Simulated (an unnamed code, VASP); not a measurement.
# Cross-check of Ti2Ga between VASP and the unnamed code, part 2 of 3

One calculation is typed for both programs; each brings its own data sets and cutoff. How far apart do they land? The structure shown is the end of the VASP relaxation below.

VASP 6.6.1 and the unnamed code.

So far: The structure; VASP: relaxation, PBEsol.

## Step 3: unnamed code: single point, PBEsol

Level of this step: the unnamed code beside VASP: Kohn-Sham DFT, plane waves, PBEsol (unnamed code).

The unnamed code runs on its default PAW (the set named soft_2) files.

The same cell, functional, mesh and smearing now go to the unnamed code, which takes its cutoff from its data sets.

Input file input.yaml:

```yaml
crystal:
  lattice:
    - [4.50999802, 0.0, 0.0]
    - [-2.25499901, 3.90577286, 0.0]
    - [0.0, 0.0, 24.625]
  atoms:
    - { symbol: Ti, position: [0.66666667, 0.33333333, 0.30456853] }
    - { symbol: Ti, position: [0.0, 0.0, 0.36040609] }
    - { symbol: Ti, position: [0.33333333, 0.66666667, 0.41624365] }
    - { symbol: Ti, position: [0.0, 0.0, 0.47208122] }
    - { symbol: Ti, position: [0.66666667, 0.33333333, 0.52804499] }
    - { symbol: Ti, position: [0.0, 0.0, 0.5838714] }
    - { symbol: Ti, position: [0.33333333, 0.66666667, 0.6297814] }
    - { symbol: Ti, position: [0.0, 0.0, 0.68340009] }
    - { symbol: Ga, position: [0.33333333, 0.66666667, 0.30456853] }
    - { symbol: Ga, position: [0.66666667, 0.33333333, 0.41624365] }
    - { symbol: Ga, position: [0.33333333, 0.66666667, 0.52415374] }
    - { symbol: Ga, position: [0.66666667, 0.33333333, 0.64314013] }
hamiltonian:
  xc: pbesol
  pseudopotentials: { kind: paw }
kpoints:
  mp_grid: { grid: [6, 6, 1] }
scf:
  occupations: { method: gaussian, width: 0.05 }
  n_extra_bands: 7
efield:
  axis: 3
  dipole_correction: true
  ramp_width: 0.04
output:
  forces: true
  eigenvalues: true
```

Launch:

```console
$ dft run input.yaml --threads 4 --pin off --max-ram 9216MiB --backend cpu --events-out ev --progress --plain --runs-dir out
```

Numbers of over 12 decimals in the logs are rounded to 6 here.

The program printed:

```text
scf.n_extra_bands = 7 over 74 filled bands (N_el = 148.0): the run solves 81 bands
Engine: dft, aarch64-unknown-linux-gnu
Pseudopotentials: kind: paw
Pseudopotential: Ti, paw, valence charge 12, recommended cutoff 420 eV (normal), Ti.paw
Pseudopotential: Ga, paw, valence charge 13, recommended cutoff 420 eV (normal), Ga.paw
Functional definition: PBEsol
  exchange = pbesol_x
  correlation = pbesol_c
Crystal: 12 atoms, lattice volume = 433.770 Å³
Basis set: ecut = 420 eV, 8465 PW (Γ), exchange–correlation on 64×64×360 points (8 copies of the dense FFT grid, shifted against one another)
Bands: 81, of which v1, the nominal top of the filled ones, is band 74 counted from 1 (73 counted from 0)
Symmetry: 6 space group operations
Space group: P3m1 (ITA 156), of the structure as read, at distance tolerance 7.6e-5 Å
k-points: 7 of 36 (time reversal used)
Non-local potential: Ti, projectors of the file, l = 0: 3, l = 1: 2, l = 2: 3, l = 3: 1
Non-local potential: Ga, projectors of the file, l = 0: 2, l = 1: 2, l = 2: 3, l = 3: 1
PAW form: soft (Blöchl's): semilocal exchange-correlation on the pseudo side does not see the compensation charge
PAW frozen core: Ti, regenerated for the run's functional, and the local potential with it (the file was generated under x = pbe(κ = 0.804, μ = 0.219515), c = pbe(β = 0.066725))
PAW frozen core: Ga, regenerated for the run's functional, and the local potential with it (the file was generated under x = pbe(κ = 0.804, μ = 0.219515), c = pbe(β = 0.066725))
PAW one-centre angular grid: Ti, 590 points (default); XC on 64 Gauss nodes
PAW one-centre angular grid: Ga, 590 points (default); XC on 64 Gauss nodes
Initial density: superposition of atomic densities (neutral atoms: chi_scale 0, normalization atom), corrected by the library's trained network
Initial wavefunctions: pseudopotential atomic-orbital guess
Functional: x = pbesol(κ = 0.804, μ = 0.123457), c = pbesol(β = 0.046)
SCF iter   1: F=—  HF=-34764.651571 eV  |F-HF|=—  |Δ(HF+E_count)|=         —  Δρ=8.85e-3  dr2=9.44e-1  ethr=1.77e-3  p=0.091 e·Å  D=3.80e-2 V/Å  ΔV_dip=-0.94 eV  dr2_dipole=2.25e-1  V_vac-E_F(+/−)=3.37/4.31 eV  ⟨swp⟩=8.1  Hψ=2520  notcnv=0
efield: sawtooth ramp at fractional position 0.9740 (placed from the atoms, in the widest stretch of the axis that holds none; the zero of the levels goes with the place), width 0.0400; the density the first Hamiltonian is built on has a dipole p = 0.091 e·Å; the dipole correction subtracts the counter field D = 3.80e-2 V/Å, which shifts the + side's vacuum level by -0.94 eV against the − side's; the planar-averaged density in the ramp window peaks in size at 1.7e-5 e/Å³
preconditioner: auto → LDOS  [insulator: Δε(μ)=0.069 eV  Ē_g=8.539 eV  σ=0.050 eV  W_gap=0.65  n_scr=94 (ndim 8)  ℏωp=16.3 eV  f_vac=0.495  D(μ)=9.62/eV (n_scr^D=68)  ε∞_Penn≈4.7  β→1.0]
SCF iter   2: F=—  HF=-34764.629391 eV  |F-HF|=—  |Δ(HF+E_count)|=   2.22e-2  Δρ=7.67e-3  dr2=5.57e-1  ethr=6.38e-4  p=0.074 e·Å  D=3.08e-2 V/Å  ΔV_dip=-0.76 eV  dr2_dipole=9.11e-2  V_vac-E_F(+/−)=3.12/3.88 eV  ⟨swp⟩=3.3  Hψ=884  notcnv=0  defer=7
SCF iter   3: F=—  HF=-34764.586386 eV  |F-HF|=—  |Δ(HF+E_count)|=   4.30e-2  Δρ=1.67e-3  dr2=4.58e-2  ethr=3.76e-4  p=0.078 e·Å  D=3.24e-2 V/Å  ΔV_dip=-0.80 eV  dr2_dipole=1.72e-2  V_vac-E_F(+/−)=3.15/3.95 eV  ⟨swp⟩=2.7  Hψ=723  notcnv=0  defer=7
SCF iter   4: F=—  HF=-34764.586388 eV  |F-HF|=—  |Δ(HF+E_count)|=   2.80e-6  Δρ=6.16e-4  dr2=2.47e-3  ethr=3.09e-5  p=0.077 e·Å  D=3.20e-2 V/Å  ΔV_dip=-0.79 eV  dr2_dipole=8.21e-5  V_vac-E_F(+/−)=3.13/3.92 eV  ⟨swp⟩=2.0  Hψ=636  notcnv=0  defer=7
SCF iter   5: F=—  HF=-34764.586023 eV  |F-HF|=—  |Δ(HF+E_count)|=   3.65e-4  Δρ=1.57e-4  dr2=4.93e-4  ethr=1.67e-6  p=0.078 e·Å  D=3.23e-2 V/Å  ΔV_dip=-0.80 eV  dr2_dipole=2.36e-4  V_vac-E_F(+/−)=3.12/3.92 eV  ⟨swp⟩=2.6  Hψ=898  notcnv=0  defer=7
SCF iter   6: F=—  HF=-34764.586040 eV  |F-HF|=—  |Δ(HF+E_count)|=   1.62e-5  Δρ=6.95e-5  dr2=3.49e-5  ethr=3.33e-7  p=0.078 e·Å  D=3.26e-2 V/Å  ΔV_dip=-0.80 eV  dr2_dipole=1.53e-5  V_vac-E_F(+/−)=3.11/3.92 eV  ⟨swp⟩=2.0  Hψ=642  notcnv=0  defer=7
SCF iter   7: F=—  HF=-34764.586192 eV  |F-HF|=—  |Δ(HF+E_count)|=   1.52e-4  Δρ=2.17e-5  dr2=6.64e-6  ethr=2.36e-8  p=0.079 e·Å  D=3.29e-2 V/Å  ΔV_dip=-0.81 eV  dr2_dipole=8.52e-7  V_vac-E_F(+/−)=3.11/3.92 eV  ⟨swp⟩=2.1  Hψ=1011  notcnv=0  defer=7
SCF iter   8: F=—  HF=-34764.586193 eV  |F-HF|=—  |Δ(HF+E_count)|=   1.20e-6  Δρ=1.10e-5  dr2=1.22e-6  ethr=4.49e-9  p=0.079 e·Å  D=3.30e-2 V/Å  ΔV_dip=-0.81 eV  dr2_dipole=2.02e-7  V_vac-E_F(+/−)=3.10/3.92 eV  ⟨swp⟩=2.3  Hψ=787  notcnv=0  defer=7
SCF iter   9: F=—  HF=-34764.586193 eV  |F-HF|=—  |Δ(HF+E_count)|=   1.13e-7  Δρ=4.21e-6  dr2=1.82e-7  ethr=8.27e-10  p=0.079 e·Å  D=3.30e-2 V/Å  ΔV_dip=-0.81 eV  dr2_dipole=1.30e-8  V_vac-E_F(+/−)=3.10/3.92 eV  ⟨swp⟩=2.1  Hψ=859  notcnv=0  defer=7
SCF iter  10: F=-34764.586193 eV  HF=-34764.586193 eV  |F-HF|=9.66e-9  |Δ(HF+E_count)|=   3.54e-8  Δρ=1.19e-6  dr2=9.29e-9  ethr=6.76e-11  p=0.079 e·Å  D=3.31e-2 V/Å  ΔV_dip=-0.81 eV  dr2_dipole=2.22e-10  V_vac-E_F(+/−)=3.10/3.92 eV  ⟨swp⟩=15.7  Hψ=2436  notcnv=0
SCF 1 converged in 10 iterations: F = -34764.586193 eV  dr2 = 9.29e-9
  greatest PAW one-centre occupation: 0.999 electrons in one spin orbital (limit 2), on the Ti atom at site 1 (counted from 0), in its partial waves of l = 0
SCF converged after 10 iterations
Free energy (F): -34764.586193 eV
Harris-Foulkes:  -34764.586193 eV  (|F-HF|=9.66e-9)
Internal energy: -34764.571891 eV  (E = F + TS)
E sigma→0 (E₀):  -34764.579042 eV
Entropy (-TS):   -0.014302 eV (-1.192 meV/atom)
Fermi energy:    4.000116 eV
Dipole field:    D = 0.033067 V/Å  (p = 0.079266 e·Å, saw-weighted, corrected)
Work function:   Φ+ = 3.1034 eV   Φ− = 3.9177 eV
Levels:          The Fermi level and band energies are counted from a zero that moves with the ramp; work functions are not
--- Per-component energies (eV) ---
  E_band       = -2544.349127
  E_kinetic    = 2644.591720
  E_local      = -159465.082544  (includes V_loc(G=0)·N_el)
  E_nonlocal   = 1772.498495
  E_hartree    = 78349.632885
  E_xc         = -1050.332970
  E_vxc        = -1207.523608  (∫ρ·V_xc dr)
  E_paw        = -15966.632730  (= ΣΔE_a)
  E_vpaw       = -2988.748094  (= ΣTr[D̂ρ^β])
  E_aug_tail   = 0.000432  (compensation charges beyond the density's cutoff)
  E_efield     = 0.001311  (sawtooth field / dipole correction)
  E_vefield    = 0.673195  (∫n·V_field dr)
  E_ewald      = 58946.184525
  E_core_change = 4.566986  (= ΣΔE_core)
  E_smearing   = -0.014302  (= −TS)
  E_closure    = 0.000000  (closes the sum)
  Σ components = -34764.586193   (vs F -34764.586193, Δ=0.00e0)
--- Forces (eV/Å), atoms counted from 1 ---
  atom   1  Ti     0.00000000     0.00000000     0.56721008
  atom   2  Ti     0.00000000     0.00000000    -0.06338885
  atom   3  Ti     0.00000000    -0.00000000    -0.20449781
  atom   4  Ti    -0.00000000    -0.00000000    -0.53870299
  atom   5  Ti     0.00000000     0.00000000     0.00460363
  atom   6  Ti     0.00000000    -0.00000000    -0.11538667
  atom   7  Ti    -0.00000000    -0.00000000    -0.00849119
  atom   8  Ti     0.00000000     0.00000000     0.17187794
  atom   9  Ga    -0.00000000    -0.00000000     0.39260326
  atom  10  Ga     0.00000000     0.00000000    -0.21574799
  atom  11  Ga     0.00000000    -0.00000000    -0.00044778
  atom  12  Ga     0.00000000     0.00000000     0.01033840
  max |Σ_I F_I| component: 3.00e-5 eV/Å
--- Band table (eV; the first three rows and the last of 7) ---
  k-point 0: bands = [... 70 lower, 3.4832, 3.4832, 3.5755, 3.5755, 3.8304, 3.8304, 4.1740, 4.3693, ... 3 higher]
  k-point 1: bands = [... 70 lower, 3.4944, 3.5350, 3.6055, 3.6229, 3.9212, 3.9452, 4.4273, 4.5337, ... 3 higher]
  k-point 2: bands = [... 70 lower, 3.5566, 3.6725, 3.7252, 3.8765, 4.1334, 4.1668, 4.4648, 4.6716, ... 3 higher]
  k-point 6: bands = [... 70 lower, 3.7272, 3.9531, 3.9667, 4.0527, 4.0723, 4.4052, 4.4340, 4.6474, ... 3 higher]
```

It took 8.4 s on 4 threads of Arm Neoverse V2, shared host; peak memory 1 GiB; 32 s of CPU time.

## Step 4: Comparison

Known differences besides the potentials themselves: the data sets hold 148 valence electrons in the unnamed code (default PAW (the set named soft_2) files) and 44 in VASP; the cutoff is 420 eV in the unnamed code and 300 eV in VASP (PREC = Normal); the unnamed code makes its cores anew for this functional, VASP keeps those of its PBE data sets; VASP leaves aspherical gradient terms in its spheres out (LASPH is not set), the unnamed code keeps them. Total energies have different zeros and are not compared.

Forces on 7 of the 12 atoms, those with the largest forces and the largest differences (eV/Å; atoms numbered as in POSCAR):

```
atom       unnamed x, y, z          VASP x, y, z
 Ti1   0.000, 0.000, 0.567   0.000, 0.000, 0.621
 Ti3  0.000, 0.000, -0.204  0.000, 0.000, -0.219
 Ti4  0.000, 0.000, -0.539  0.000, 0.000, -0.544
 Ti6  0.000, 0.000, -0.115   0.000, 0.000, 0.000
 Ti8   0.000, 0.000, 0.172   0.000, 0.000, 0.005
 Ga9   0.000, 0.000, 0.393   0.000, 0.000, 0.401
Ga10  0.000, 0.000, -0.216  0.000, 0.000, -0.224
```

The forces differ by 36 meV/Å r.m.s., which is 22.3 % of the r.m.s. force of 0.16 eV/Å (both taken over all components, held atoms included).

## Step 5: What the set-up changes

Further runs change the set-up of one program: the unnamed code's method, potentials or start, or VASP's data sets, cutoff or form of LDA. The table gives the unnamed code less VASP for each quantity, since a change that brings one quantity closer may part another.

```
                                        run  r.m.s. force difference (meV/Å)
                                   as above                               36
                       cores kept as stored                               36
norm-conserving potentials (cutoff 1143 eV)                               38
```

Wall times of the further runs, in the table's order: the unnamed code 9 s and the unnamed code 55 s, on 4 threads of Arm Neoverse V2, shared host.

## Step 6: VASP: band structure, PBEsol

A single point gives forces, pressure and levels at one fixed geometry, so differences don't come from the geometry; what else differs is listed under the comparison.

Input file INCAR:

```
SYSTEM = Ti2Ga
PREC = Normal
ENCUT = 300
EDIFF = 1E-06
NELM = 120
ISMEAR = 0
SIGMA = 0.05
LREAL = .FALSE.
ALGO = Fast
GGA = PS
NBANDS = 50
LORBIT = 11
LWAVE = .TRUE.
LCHARG = .TRUE.
IDIPOL = 3
LDIPOL = .TRUE.
DIPOL = 0.5 0.5 0.489
LVHAR = .TRUE.
LVACPOTAV = .TRUE.
LELF = .TRUE.
NEDOS = 1500
```

Input file POSCAR:

```
Ti2Ga
1.0
    4.5099980207      0.0000000000      0.0000000000
   -2.2549990104      3.9057728569      0.0000000000
    0.0000000000      0.0000000000     24.6250000000
Ti Ga
8 4
Direct
    0.6666666700      0.3333333300      0.3045685300
    0.0000000000      0.0000000000      0.3604060900
    0.3333333300      0.6666666700      0.4162436500
    0.0000000000      0.0000000000      0.4720812200
    0.6666666700      0.3333333300      0.5280449946
    0.0000000000      0.0000000000      0.5838714029
    0.3333333300      0.6666666700      0.6297814043
    0.0000000000      0.0000000000      0.6834000857
    0.3333333300      0.6666666700      0.3045685300
    0.6666666700      0.3333333300      0.4162436500
    0.3333333300      0.6666666700      0.5241537441
    0.6666666700      0.3333333300      0.6431401254
```

Input file KPOINTS:

```
Automatic mesh
0
Gamma
6 6 1
0 0 0
```

Input file KPOINTS_OPT:

```
Line mode
14
Line-mode
Reciprocal
  0.00000000   0.00000000   0.00000000 GAMMA
  0.50000000   0.00000000   0.00000000 M

  0.50000000   0.00000000   0.00000000 M
  0.33333333   0.33333333   0.00000000 K

  0.33333333   0.33333333   0.00000000 K
  0.00000000   0.00000000   0.00000000 GAMMA
```

Potentials, in the order of the species: Ti and Ga (PBE family, release 64).

Launch:

```console
$ mpirun -np 2 vasp_std
```

The program printed:

```text
[banner, memory and clock lines left out]
running    2 mpi-ranks, on    1 nodes
[...]
[... a notice as in an earlier step ...]

 LDA part: xc-table for (Slater+PW92), standard interpolation
 POSCAR, INCAR and KPOINTS ok, starting setup
[...]
entering main loop
       N       E                     dE             d eps       ncg     rms          rms(c)
DAV:   1     0.172896867383E+03    0.17290E+03   -0.98302E+03   700   0.440E+02
DAV:   2    -0.747467237990E+02   -0.24764E+03   -0.22470E+03   728   0.135E+02
DAV:   3    -0.949980238919E+02   -0.20251E+02   -0.19443E+02   900   0.434E+01
DAV:   4    -0.957655960958E+02   -0.76757E+00   -0.76229E+00   928   0.918E+00
[...]
RMM:  34    -0.801487419815E+02   -0.25711E-05   -0.28128E-07   557   0.111E-03    0.131E-03
RMM:  35    -0.801487430880E+02   -0.11065E-05   -0.17031E-07   510   0.778E-04    0.481E-04
RMM:  36    -0.801487435685E+02   -0.48056E-06   -0.96181E-08   437   0.535E-04
|                                                                             |
[...]
1 F= -.80148744E+02 E0= -.80141481E+02  d E =-.145243E-01
 Start KPOINTS_OPT (optional k-point list driver)
k-point batch [1-7\42]
       N       E                     dE             ncg
DAV:   1     0.695276668442E+03    0.46788E+02      700
DAV:   2    -0.788292751412E+03   -0.14836E+04      710
DAV:   3    -0.899130500431E+03   -0.11084E+03      862
DAV:   4    -0.901986388624E+03   -0.28559E+01      920
DAV:   5    -0.902049572472E+03   -0.63184E-01      960
DAV:   6    -0.902051231808E+03   -0.16593E-02      928
DAV:   7    -0.902051292065E+03   -0.60257E-04      960
DAV:   8    -0.902051294600E+03   -0.25344E-05      808
DAV:   9    -0.902051294721E+03   -0.12190E-06      576
[...]
k-point batch [36-42\42]
       N       E                     dE             ncg
DAV:   1     0.689485629264E+03   -0.25120E+03      700
DAV:   2    -0.787504086755E+03   -0.14770E+04      710
DAV:   3    -0.896918719152E+03   -0.10941E+03      902
DAV:   4    -0.899727801347E+03   -0.28091E+01      928
DAV:   5    -0.899793917053E+03   -0.66116E-01      976
DAV:   6    -0.899795851073E+03   -0.19340E-02      936
DAV:   7    -0.899795910943E+03   -0.59870E-04      992
DAV:   8    -0.899795913408E+03   -0.24653E-05      800
DAV:   9    -0.899795913515E+03   -0.10670E-06      584
 writing wavefunctions
```

From OUTCAR (step 6):

```text
  Total       -7.6309838     -7.6309838     -3.5902651      0.0000000      0.0000000      0.0000000
  in kB      -28.1858763    -28.1858763    -13.2610382      0.0000000      0.0000000      0.0000000
  external PRESSURE =     -23.2109303 kB  Pullay stress =       0.0000000 kB

 POSITION                                       TOTAL-FORCE (eV/Angst)
 -----------------------------------------------------------------------------------
      2.25500      1.30192      7.50000        -0.000000      0.000000      0.622090
      0.00000      0.00000      8.87500        -0.000000      0.000000     -0.022342
     -0.00000      2.60385     10.25000        -0.000000      0.000000     -0.219476
      0.00000      0.00000     11.62500        -0.000000      0.000000     -0.545837
      2.25500      1.30192     13.00311        -0.000000     -0.000000     -0.008304
      0.00000      0.00000     14.37783        -0.000000      0.000000      0.001007
     -0.00000      2.60385     15.50837         0.000000     -0.000000      0.000590
      0.00000      0.00000     16.82873         0.000000      0.000000      0.003945
     -0.00000      2.60385      7.50000        -0.000000      0.000000      0.401497
      2.25500      1.30192     10.25000        -0.000000      0.000000     -0.224682
     -0.00000      2.60385     12.90729         0.000000      0.000000     -0.004277
      2.25500      1.30192     15.83733         0.000000     -0.000000     -0.004211
 -----------------------------------------------------------------------------------
    total drift:                               -0.000001      0.000001     -0.000234

  FREE ENERGIE OF THE ION-ELECTRON SYSTEM (eV)
  ---------------------------------------------------
  free  energy   TOTEN  =       -80.1487435685 eV

  energy  without entropy=      -80.1342192311  energy(sigma->0) =      -80.14148140

[... 1 part as in an earlier step ...]

[... 2 further parts left out ...]
[key lines of the parts left out:]
E-fermi :  -0.5293
```

(Continued in part 3 of 3.)

[Lines on the potential files, build, host, timing and source positions are cut from VASP's logs without a mark.]

[Logs are printed without paths, hosts, clocks, repeated set-up lines and the standing remarks that a program may print on its own settings, such as how far it seeks lower states.]

[Hosts, paths, dates, database ids (printed as entryN), source tags and the programs' standing remarks are cut or masked in the printed files.]
